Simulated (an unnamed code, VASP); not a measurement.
# SiC (Moissanite) in two plane-wave programs, part 2 of 2

Wanted: the spread between two codes on one cell, functional and k mesh. The cell is taken from a series of runs on this material, whose earlier steps may have relaxed, scaled, displaced or heated it; both programs get it as it stands.

VASP 6.6.1 and the unnamed code.

So far: Set-up; the unnamed code: single point, PBE0; VASP: single point, PBE0.

### 3. VASP: single point, PBE0 (continued)

Level of this step: PBE0; plane waves and PAW (Si, C) (VASP).

Numbers of over 12 decimals in the logs are rounded to 6 here.

Parts of OUTCAR (step 3):

```text
ion  position               nearest neighbor table
   1  0.000  0.000  1.000-   7 1.89   7 1.89   7 1.89  12 1.90   6 3.09   6 3.09   6 3.09   3 3.09
                             3 3.09   3 3.09
   2  0.000  0.000  0.500-   8 1.89   8 1.89   8 1.89  11 1.90   5 3.09   5 3.09   5 3.09   4 3.09
                             4 3.09   4 3.09
   3  0.333  0.667  0.166-   9 1.89   9 1.89   9 1.89   7 1.89   5 3.08   5 3.08   5 3.08   1 3.09
                             1 3.09   1 3.09
   4  0.667  0.333  0.666-  10 1.89  10 1.89  10 1.89   8 1.89   6 3.08   6 3.08   6 3.08   2 3.09
                             2 3.09   2 3.09
   5  0.667  0.333  0.333-  11 1.89  11 1.89  11 1.89   9 1.89   3 3.08   3 3.08   3 3.08   2 3.09
                             2 3.09   2 3.09
   6  0.333  0.667  0.833-  12 1.89  12 1.89  12 1.89  10 1.89   4 3.08   4 3.08   4 3.08   1 3.09
                             1 3.09   1 3.09
   7  0.333  0.667  0.042-   1 1.89   1 1.89   1 1.89   3 1.89
   8  0.667  0.333  0.542-   2 1.89   2 1.89   2 1.89   4 1.89
   9  0.667  0.333  0.208-   3 1.89   3 1.89   3 1.89   5 1.89
  10  0.333  0.667  0.708-   4 1.89   4 1.89   4 1.89   6 1.89
  11  0.000  0.000  0.374-   5 1.89   5 1.89   5 1.89   2 1.90
  12  0.000  0.000  0.874-   6 1.89   6 1.89   6 1.89   1 1.90

  LATTYP: Found a hexagonal cell.
 ALAT       =     3.0810000000
 C/A-ratio  =     4.9090555015

 Subroutine GETGRP returns: Found 12 space group operations
 (whereof  6 operations were pure point group operations)

The static configuration has the point symmetry C_3v.
 The point group associated with its full space group is C_6v.

 Found      7 irreducible k-points:

   k-points           NKPTS =      7   k-points in BZ     NKDIM =     36   number of bands    NBANDS=     36

   dimension x,y,z NGX =    24 NGY =   24 NGZ =  112
   dimension x,y,z NGXF=    48 NGYF=   48 NGZF=  224

   ENCUT  =  520.0 eV  38.22 Ry    6.18 a.u.   5.73  5.73 28.12*2*pi/ulx,y,z

   NELECT =      48.0000    total number of electrons

 k-points in reciprocal lattice and weights: Automatic mesh
   0.00000000  0.00000000  0.00000000       0.028
   0.16666667  0.00000000  0.00000000       0.167
   0.33333333  0.00000000  0.00000000       0.167
   0.50000000  0.00000000  0.00000000       0.083
   0.16666667  0.16666667  0.00000000       0.167
   0.33333333  0.16666667  0.00000000       0.333
   0.33333333  0.33333333  0.00000000       0.056

  exchange ACFDT corr.  =         0.00000000  see jH, gK, PRB 81, 115126

 average (electrostatic) potential at core
       1 -76.3513       2 -76.3513       3 -76.3010       4 -76.3010       5 -76.2867
       6 -76.2867       7 -40.5846       8 -40.5846       9 -40.5227      10 -40.5227
      11 -40.5093      12 -40.5093

 E-fermi :   7.2831

 k-point     1 :       0.0000    0.0000    0.0000
  band No.  band energies     occupation
    ...
     20       6.8127      2.00000
     21       6.8127      2.00000
     22       7.1045      2.00000
     23       7.1443      2.00000
     24       7.1443      2.00000
     25      14.2622      0.00000
     26      14.4406      0.00000
     27      14.8704      0.00000
     28      15.4127      0.00000
     29      15.4860      0.00000
    ...

 k-point     2 :       0.1667    0.0000    0.0000
  band No.  band energies     occupation
    ...
     20       5.6907      2.00000
     21       6.3073      2.00000
     22       6.3470      2.00000
     23       6.7755      2.00000
     24       6.8822      2.00000
     25      13.7270      0.00000
     26      14.1374      0.00000
     27      14.2337      0.00000
     28      14.9669      0.00000
     29      15.4845      0.00000
    ...

 k-point     3 :       0.3333    0.0000    0.0000
  band No.  band energies     occupation
    ...
     20       5.2405      2.00000
     21       5.5017      2.00000
     22       5.5263      2.00000
     23       5.9649      2.00000
     24       6.2314      2.00000
     25      11.6853      0.00000
     26      11.7780      0.00000
     27      12.6729      0.00000
     28      13.2934      0.00000
     29      14.2752      0.00000
    ...

  Total       -1.7357661     -1.7357661     -2.0445731      0.0000000      0.0000000     -0.0000000
  in kB      -22.3665039    -22.3665039    -26.3456887      0.0000000      0.0000000     -0.0000000
  external PRESSURE =     -23.6928988 kB  Pullay stress =       0.0000000 kB

  energy-cutoff  :      520.00
  volume of cell :      124.34
      direct lattice vectors                 reciprocal lattice vectors
     3.081000000  0.000000000  0.000000000     0.324569945  0.187390545 -0.000000000
    -1.540500000  2.668224269  0.000000000     0.000000000  0.374781090  0.000000000
     0.000000000  0.000000000 15.124800000     0.000000000 -0.000000000  0.066116577

 POSITION                                       TOTAL-FORCE (eV/Angst)
 -----------------------------------------------------------------------------------
      0.00000      0.00000     15.12044         0.000000      0.000000      0.014904
      0.00000      0.00000      7.55804         0.000000     -0.000000      0.014904
     -0.00000      1.77882      2.51820         0.000000     -0.000000     -0.002400
      1.54050      0.88941     10.08060        -0.000000      0.000000     -0.002400
      1.54050      0.88941      5.03638        -0.000000     -0.000000      0.007424
     -0.00000      1.77882     12.59878         0.000000     -0.000000      0.007424
     -0.00000      1.77882      0.62795         0.000000     -0.000000     -0.002615
      1.54050      0.88941      8.19035         0.000000     -0.000000     -0.002615
      1.54050      0.88941      3.14611        -0.000000     -0.000000     -0.001166
     -0.00000      1.77882     10.70851         0.000000      0.000000     -0.001166
      0.00000      0.00000      5.66237         0.000000     -0.000000     -0.016147
      0.00000      0.00000     13.22477         0.000000     -0.000000     -0.016147
 -----------------------------------------------------------------------------------
    total drift:                                0.000001      0.000003      0.000213

  FREE ENERGIE OF THE ION-ELECTRON SYSTEM (eV)
  ---------------------------------------------------
  free  energy   TOTEN  =      -110.8894692686 eV

  energy  without entropy=     -110.8894692686  energy(sigma->0) =     -110.88946927

 total charge
# of ion       s       p       d       tot
------------------------------------------
    1        0.717   0.984   0.000   1.701
    2        0.717   0.984   0.000   1.701
    3        0.717   0.986   0.000   1.702
    4        0.717   0.986   0.000   1.702
    5        0.717   0.982   0.000   1.700
    6        0.717   0.982   0.000   1.700
    7        0.837   1.711   0.000   2.548
    8        0.837   1.711   0.000   2.548
    9        0.837   1.712   0.000   2.549
   10        0.837   1.712   0.000   2.549
   11        0.838   1.712   0.000   2.550
   12        0.838   1.712   0.000   2.550
--------------------------------------------------
tot          9.326  16.172   0.000  25.498

[... 3 further parts left out ...]
```

The run ends at a pressure of -2.37 GPa, with forces up to 0.016 eV/Å.

### 4. Comparison

Known differences besides the potentials themselves: exact exchange at q = 0 is treated differently, which shows on coarse meshes; VASP keeps PBE cores, the unnamed code makes them for the functional; the cutoff is 420 eV in the unnamed code and 520 eV in VASP; VASP takes a coarser grid for exact exchange (PRECFOCK = Fast). Total energies have different zeros and are not compared.

Compared:

```csv
quantity,unnamed code,VASP,difference
gap on the k mesh (eV),3.640,3.667,-0.027
```

A gap on the mesh is an upper bound, since the band edges may lie between its points.

### 5. Outcome

| Quantity | Value |
| --- | --- |
| difference in gap on the k mesh (single point, PBE0) | -0.027 eV |

The difference in gap on the k mesh is -0.027 eV (single point, PBE0), within the 0.08 eV picked in this series as the mark of a large difference. Such differences can come from data sets, numerical settings and the points named under the comparisons, not from the functional's error against experiment.

Wall times of the underlying runs (PBE0, SiC, 12 atoms, k-mesh 6×6×1), on shared hosts:

| program | run | cutoff | hardware | wall time |
| --- | --- | --- | --- | --- |
| VASP | SCF | 520 eV | 1 × NVIDIA H100 80GB HBM3 (shared with other runs) with 1 MPI rank × 3 threads of AMD EPYC 7R13 (Zen 3) | not given |
| unnamed code | SCF and bands | 420 eV | 4 threads of Intel Xeon 6975P-C (Granite Rapids) | 27 s |

[Lines on the potential files, build, host, timing and source positions are cut from VASP's logs without a mark.]

[Logs are printed without paths, hosts, clocks, repeated set-up lines and the standing remarks that a program may print on its own settings, such as how far it seeks lower states.]

[Hosts, paths, dates, database ids (printed as entryN), source tags and the programs' standing remarks are cut or masked in the printed files.]

[VASP runs that did not converge can be left out without a line of their own.]
